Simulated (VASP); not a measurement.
Wanted: the native input for a VASP 6.6.1 run.

```yaml
Task: single point
Functional: PBEsol
Potentials_or_basis: VASP PAW PBE potentials, release 64 (Cu, Sc_sv)
Cutoff: 900 eV
k_mesh: 15 × 15 × 15
Occupations: methfessel-paxton, width 0.1 eV
Spin: no spin polarisation
Further_INCAR_settings: ADDGRID = False; ALGO = Normal; EDIFF = 1e-08
```

The structure of ScCu2 lies in POSCAR:

```
ScCu2
1.0
   -1.6379322465      1.6379322465      4.1629146676
    1.6379322465     -1.6379322465      4.1629146676
    1.6379322465      1.6379322465     -4.1629146676
Cu Sc
2 1
Direct
    0.3261554400      0.3261554400      0.0000000000
    0.6738445600      0.6738445600      0.0000000000
    0.0000000000      0.0000000000      0.0000000000
```

The cell comes from a database or a generator and needn't be the stable form of this composition.

The input as run:

INCAR

```
SYSTEM = ScCu2
  ADDGRID = .FALSE.
  ALGO = Normal
  EDIFF = 1E-8
  ENCUT = 900
  GGA = PS
  ISIF = 2
  ISMEAR = 1
  LASPH = .TRUE.
  LCHARG = .FALSE.
  LREAL = .FALSE.
  LWAVE = .FALSE.
  NELM = 100
  PREC = Accurate
  SIGMA = 0.1
```

KPOINTS

```
k-points
0
G
  15 15 15
  0 0 0
```

Potentials or basis: VASP PAW PBE potentials, release 64 (Cu, Sc_sv).

The run is started by

```console
$ cat potpaw_PBE.64/Cu/POTCAR potpaw_PBE.64/Sc_sv/POTCAR > POTCAR
$ mpirun -np 1 vasp_std > vasp.out
```

Results of the run:

```json
{"Pressure": "-2.2 GPa", "Largest force": "0.024 eV/Å", "Band gap on the k mesh": "none (metal or under the smearing width)"}
```

Caveat: the PAW data sets were made with another functional, which shifts forces and pressure a little.

Wall time 36 min on 1 thread of AMD EPYC 7R43 64-Core Processor (Zen 3), with other jobs on the host, peak memory 0.72 GiB.
